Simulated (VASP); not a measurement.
# FeRe (P-6m2) in VASP: single point with PBEsol

Aim: the single point of FeRe with PBEsol.

All numbers are computed with VASP 6.6.1; they aren't measurements. Logs are shortened: lines on timing, memory, paths and dates and some standing lists are left out, and cuts for length are marked.

### 1 The structure

The structure is hexagonal, space group P-6m2 (No. 187). Conventional cell: a = 2.689 Å, b = 2.689 Å, c = 4.140 Å, α = 90.00°, β = 90.00°, γ = 120.00°. Fe (site symmetry -6m2) has 6 Re at 2.59 Å and 6 Fe at 2.69 Å as nearest neighbours. Re (site symmetry -6m2) has 6 Fe at 2.59 Å and 6 Re at 2.69 Å as nearest neighbours.

The cell comes from a database or a generator and needn't be the stable form of this composition.

### 2 Single point, PBEsol, collinear spin, typed start

INCAR

```
SYSTEM = FeRe
ALGO = Normal
EDIFF = 1E-6
ENCUT = 520
GGA = PS
ISIF = 2
ISMEAR = 0
ISPIN = 2
LASPH = .TRUE.
LCHARG = .TRUE.
LELF = .TRUE.
LMAXMIX = 4
LORBIT = 11
LREAL = .FALSE.
LVHAR = .TRUE.
LWAVE = .FALSE.
MAGMOM = 4 0
NBANDS = 18
NELM = 150
PREC = Accurate
SIGMA = 0.1
```

KPOINTS

```
k-points
0
G
  9 9 4
  0 0 0
```

POSCAR

```
FeRe
1.0
    2.6887134566      0.0000000000      0.0000000000
   -1.3443567283      2.3284941569      0.0000000000
    0.0000000000      0.0000000000      4.1399290000
Fe Re
1 1
Direct
    0.6666666700      0.3333333300      0.5000000000
    0.3333333300      0.6666666700      0.0000000000
```

Potentials or basis: VASP PAW PBE potentials, release 64 (Fe, Re).

Launch:

```sh
$ cat potpaw_PBE.64/Fe/POTCAR potpaw_PBE.64/Re/POTCAR > POTCAR
$ mpirun -np 1 vasp_std > vasp.out
```

OUTCAR:

```text
SYSTEM = FeRe
   EDIFF = 1E-6
   ENCUT = 520
   GGA = PS
   ISIF = 2
   ISMEAR = 0
   ISPIN = 2
   LASPH = .TRUE.
   LORBIT = 11
   LREAL = .FALSE.
   NELM = 150
   PREC = Accurate

 ion  position               nearest neighbor table
   1  0.667  0.333  0.500-   2 2.59   2 2.59   2 2.59   2 2.59   2 2.59   2 2.59
   2  0.333  0.667  0.000-   1 2.59   1 2.59   1 2.59   1 2.59   1 2.59   1 2.59

  LATTYP: Found a hexagonal cell.
 ALAT       =     2.6887134566
 C/A-ratio  =     1.5397434746

  Lattice vectors:

 A1 = (   2.6887134566,   0.0000000000,   0.0000000000)
 A2 = (  -1.3443567283,   2.3284941569,   0.0000000000)
 A3 = (   0.0000000000,   0.0000000000,   4.1399290000)

Analysis of symmetry for initial positions (statically):
=====================================================================
 Subroutine PRICEL returns:
 Original cell was already a primitive cell.

 Routine SETGRP: Setting up the symmetry group for a
 hexagonal supercell.

 Subroutine GETGRP returns: Found 12 space group operations
 (whereof 12 operations were pure point group operations)
 out of a pool of 24 trial point group operations.

The static configuration has the point symmetry D_3h.

Analysis of symmetry for dynamics (positions and initial velocities):
=====================================================================
 Subroutine PRICEL returns:
 Original cell was already a primitive cell.

 Routine SETGRP: Setting up the symmetry group for a
 hexagonal supercell.

 Subroutine GETGRP returns: Found 12 space group operations
 (whereof 12 operations were pure point group operations)
 out of a pool of 24 trial point group operations.

The dynamic configuration has the point symmetry D_3h.

Analysis of structural, dynamic, and magnetic symmetry:
=====================================================================
 Subroutine PRICEL returns:
 Original cell was already a primitive cell.

 Routine SETGRP: Setting up the symmetry group for a
 hexagonal supercell.

 Subroutine GETGRP returns: Found 12 space group operations
 (whereof 12 operations were pure point group operations)
 out of a pool of 24 trial point group operations.

The overall configuration has the point symmetry D_3h.

 Subroutine INISYM returns: Found 12 space group operations
 (whereof 12 operations are pure point group operations),
 and found     1 'primitive' translations

----------------------------------------------------------------------------------------

                                     Primitive cell

  volume of cell :      25.9187

  direct lattice vectors                    reciprocal lattice vectors
     2.688713457  0.000000000  0.000000000     0.371925092  0.214731052  0.000000000
    -1.344356728  2.328494157  0.000000000     0.000000000  0.429462104  0.000000000
     0.000000000  0.000000000  4.139929000     0.000000000  0.000000000  0.241550036

  length of vectors
     2.688713457  2.688713457  4.139929000     0.429462104  0.429462104  0.241550036

  position of ions in fractional coordinates (direct lattice)
     0.666666670  0.333333330  0.500000000
     0.333333330  0.666666670  0.000000000

  ion indices of the primitive-cell ions
   primitive index   ion index
                 1           1
                 2           2

----------------------------------------------------------------------------------------

 KPOINTS: k-points

Automatic generation of k-mesh.
 Grid dimensions read from file:
 generate k-points for:    9    9    4

 Generating k-lattice:

  Cartesian coordinates                     Fractional coordinates (reciprocal lattice)
     0.041325010  0.023859006  0.000000000     0.111111111  0.000000000  0.000000000
     0.000000000  0.047718012  0.000000000     0.000000000  0.111111111  0.000000000
     0.000000000  0.000000000  0.060387509     0.000000000  0.000000000  0.250000000

  Length of vectors
     0.047718012  0.047718012  0.060387509

  Shift w.r.t. Gamma in fractional coordinates (k-lattice)
     0.000000000  0.000000000  0.000000000

 Subroutine IBZKPT returns following result:
 ===========================================

 Found     36 irreducible k-points:

 Following reciprocal coordinates:
            Coordinates               Weight
  0.000000  0.000000  0.000000      1.000000
  0.111111 -0.000000  0.000000      6.000000
  0.222222 -0.000000  0.000000      6.000000
  0.333333  0.000000  0.000000      6.000000
  0.444444 -0.000000  0.000000      6.000000
  0.111111  0.111111  0.000000      6.000000
[... 16 lines left out ...]
  0.333333  0.222222  0.250000     24.000000
  0.333333  0.333333  0.250000      4.000000
 [... further k-points ...]
   k-points           NKPTS =     36   k-points in BZ     NKDIM =     36   number of bands    NBANDS=     18
   number of dos      NEDOS =    301   number of ions     NIONS =      2
   total plane-waves  NPLWV =  12800
   dimension x,y,z NGX =    20 NGY =   20 NGZ =   32
   dimension x,y,z NGXF=    40 NGYF=   40 NGZF=   64
   ions per type =               1   1
   NGX,Y,Z   is equivalent  to a cutoff of  12.37, 12.37, 12.85 a.u.
   NGXF,Y,Z  is equivalent  to a cutoff of  24.73, 24.73, 25.70 a.u.
 SYSTEM =  FeRe
   PREC   = accura    normal or accurate (medium, high low for compatibility)
   ISTART =      0    job   : 0-new  1-cont  2-samecut
   ICHARG =      2    charge: 1-file 2-atom 10-const
   ISPIN  =      2    spin polarized calculation?
   LNONCOLLINEAR =      F non collinear calculations
   LSORBIT =      F    spin-orbit coupling
   LASPH  =      T    aspherical Exc in radial PAW
   ENCUT  =  520.0 eV  38.22 Ry    6.18 a.u.   5.00  5.00  7.70*2*pi/ulx,y,z
   NELM   =    150;   NELMIN=  2; NELMDL= -5     # of ELM steps
   EDIFF  = 0.1E-05   stopping-criterion for ELM
   LREAL  =      F    real-space projection
   EDIFFG = 0.1E-04   stopping-criterion for IOM
   NSW    =      0    number of steps for IOM
   IBRION =     -1    ionic relax: 0-MD 1-quasi-New 2-CG
   NFREE  =      0    steps in history (QN), initial steepest desc. (CG)
   ISIF   =      2    stress and relaxation
   ISYM   =      2    0-nonsym 1-usesym 2-fastsym
   POTIM  = 0.5000    time-step for ionic-motion
   TEBEG  =    0.0;   TEEND  =   0.0 temperature during run
   PSTRESS=    0.0 pullay stress
   NELECT =      15.0000    total number of electrons
   NUPDOWN=      -1.0000    fix difference up-down
   EMIN   =  10.00;   EMAX   =-10.00  energy-range for DOS
   EFERMI =   0.00;   METHOD = LEGACY
   ISMEAR =     0;   SIGMA  =   0.10  broadening in eV -4-tet -1-fermi 0-gaus
   EFERMI_NEDOS =   21; number of points for ismear=-14 and -15
   IALGO  =     38    algorithm
   IMIX   =      4    mixing-type and parameters
     AMIX     =   0.40;   BMIX     =  1.00
     AMIX_MAG =   1.60;   BMIX_MAG =  1.00
  volume/ion in A,a.u.               =      12.96        87.45
  Fermi-wavevector in a.u.,A,eV,Ry     =   1.364272  2.578101 25.323693  1.861239
  Thomas-Fermi vector in A             =   2.490603
   LORBIT       =     11    0 simple, 1 ext, 2 COOP (PROOUT), +10 PAW based schemes
   GGA     = PS    functional components
   LHFCALC =     F    Hartree Fock is set to
   AEXX    =    0.0000 exact exchange contribution
   IVDW    =     0    specifies the selected vdW correction
   LEPSILON=     F    determine dielectric tensor
   LRPA    =     F    only Hartree local field effects (RPA)
 spin polarized calculation
 Gauss-broadening in eV      SIGMA  =   0.10
  energy-cutoff  :      520.00
  volume of cell :       25.92
 maximum number of plane-waves:       714
 NGX is ok and might be reduce to    20
   NGX =  9   NGY =  9   NGZ = 15

 number of electron      14.9999995 magnetization       0.0674815

 Free energy of the ion-electron system (eV)
  ---------------------------------------------------
  ext. energy  EPLUGINS =         0.00000000
  ---------------------------------------------------
  free energy    TOTEN  =       -22.16529063 eV

  energy without entropy =      -22.15503510  energy(sigma->0) =      -22.16016286

 E-fermi :   6.8688     XC(G=0): -13.6245

 val. band max:        6.8329211065   @ k =   0.2222  -0.0000   0.0000
 cond. band min:       6.8700932809   @ k =   0.0000   0.0000   0.2500
 fundamental gap:      0.0371721744
 Fermi energy:         6.8687690439

 spin component 1

 k-point     1 :       0.0000    0.0000    0.0000
  band No.  band energies     occupation
      1      -2.5024      1.00000
      2       1.1839      1.00000
      3       5.2888      1.00000
      4       5.2888      1.00000
      5       5.7360      1.00000
      6       6.0032      1.00000
[... 10 lines left out ...]
     17      28.8558      0.00000
     18      28.8558      0.00000
[... 463 lines left out ...]
 k-point    24 :       0.3333    0.3333    0.2500
  band No.  band energies     occupation
      1       2.7490      1.00000
      2       2.9202      1.00000
      3       3.4497      1.00000
      4       3.7805      1.00000
      5       4.4083      1.00000
      6       5.2720      1.00000
[... 10 lines left out ...]
     17      26.1153      0.00000
     18      26.5026      0.00000

 [... further k-points ...]

 spin component 2

 k-point     1 :       0.0000    0.0000    0.0000
  band No.  band energies     occupation
      1      -2.5035      1.00000
      2       1.1891      1.00000
      3       5.3086      1.00000
      4       5.3086      1.00000
      5       5.7839      1.00000
      6       6.0719      1.00000
[... 10 lines left out ...]
     17      28.8695      0.00000
     18      28.8695      0.00000
[... 463 lines left out ...]
 k-point    24 :       0.3333    0.3333    0.2500
  band No.  band energies     occupation
      1       2.7619      1.00000
      2       2.9302      1.00000
      3       3.4784      1.00000
      4       3.7976      1.00000
      5       4.4018      1.00000
      6       5.3386      1.00000
[... 10 lines left out ...]
     17      26.1137      0.00000
     18      26.4827      0.00000

 [... further k-points ...]

------------------------ aborting loop because EDIFF is reached ----------------------------------------

  FORCE on cell =-STRESS in cart. coord.  units (eV):
  Direction    XX          YY          ZZ          XY          YZ          ZX
  --------------------------------------------------------------------------------------
  -------------------------------------------------------------------------------------
  Total       -2.2167015     -2.2167015     -1.8974471      0.0000000      0.0000000      0.0000000
  in kB     -137.0267082   -137.0267082   -117.2918101      0.0000000      0.0000000      0.0000000
  external PRESSURE =    -130.4484089 kB  Pullay stress =       0.0000000 kB

 VOLUME and BASIS-vectors are now :
 -----------------------------------------------------------------------------
  energy-cutoff  :      520.00
  volume of cell :       25.92
      direct lattice vectors                 reciprocal lattice vectors
     2.688713457  0.000000000  0.000000000     0.371925092  0.214731052  0.000000000
    -1.344356728  2.328494157  0.000000000     0.000000000  0.429462104  0.000000000
     0.000000000  0.000000000  4.139929000     0.000000000  0.000000000  0.241550036

 POSITION                                       TOTAL-FORCE (eV/Angst)
 -----------------------------------------------------------------------------------
      1.34436      0.77616      2.06996        -0.000000      0.000000      0.000000
     -0.00000      1.55233      0.00000         0.000000     -0.000000      0.000000
 -----------------------------------------------------------------------------------
    total drift:                               -0.000000      0.000000      0.000000

  FREE ENERGIE OF THE ION-ELECTRON SYSTEM (eV)
  ---------------------------------------------------
  free  energy   TOTEN  =       -22.1652906270 eV

  energy  without entropy=      -22.1550351003  energy(sigma->0) =      -22.16016286

 total charge

# of ion       s       p       d       tot
------------------------------------------
    1        0.472   0.566   6.302   7.340
    2        0.660   0.685   4.846   6.192
--------------------------------------------------
tot          1.132   1.252  11.148  13.532

 magnetization (x)

# of ion       s       p       d       tot
------------------------------------------
    1       -0.000  -0.001   0.083   0.082
    2       -0.001  -0.002  -0.012  -0.015
--------------------------------------------------
tot         -0.001  -0.003   0.071   0.067
```

Wall time 29 s (1 thread of Intel Xeon 6975P-C (Granite Rapids), shared host); peak memory 0.16 GiB.

What came out:

* Free energy: -22.1653 eV
* Pressure: -13.0 GPa
* Band gap on the k mesh: none (metal or under the smearing width)
* Net moment: 0.07 μB per cell
* Site moments: Fe +0.08; Re -0.01 μB
* Valence electrons inside the program's atomic spheres: Fe 7.34; Re 6.19

Stress tensor (GPa, compression positive):
```
-13.70   0.00   0.00
  0.00 -13.70   0.00
  0.00   0.00 -11.73
```

Levels at points of the mesh, in eV from the Fermi level:
Spin up:
| k point | band 6 | band 7 | band 8 | band 9 | band 10 | band 11 |
| --- | --- | --- | --- | --- | --- | --- |
| (0.00, 0.00, 0.00) | -0.87 | -0.87 | -0.73 | -0.73 | 0.97 | 2.55 |
| (0.00, 0.00, 0.50) | -1.67 | -1.44 | -1.44 | 0.52 | 0.52 | 2.48 |
Spin down:
```
           k point  band 6  band 7  band 8  band 9  band 10  band 11
(0.00, 0.00, 0.00)   -0.80   -0.80   -0.67   -0.67     0.97     2.55
(0.00, 0.00, 0.50)   -1.61   -1.36   -1.36    0.58     0.58     2.48
```

Caveat: the k mesh is coarse (spacing up to 0.38 Å⁻¹), so the values aren't converged; the PAW data sets were made with another functional, which shifts forces and pressure a little; the moment fell far below its start of 4 μB, so a state of higher moment may lie lower in energy. The run has no spin-orbit coupling, so splittings on Re are missing.
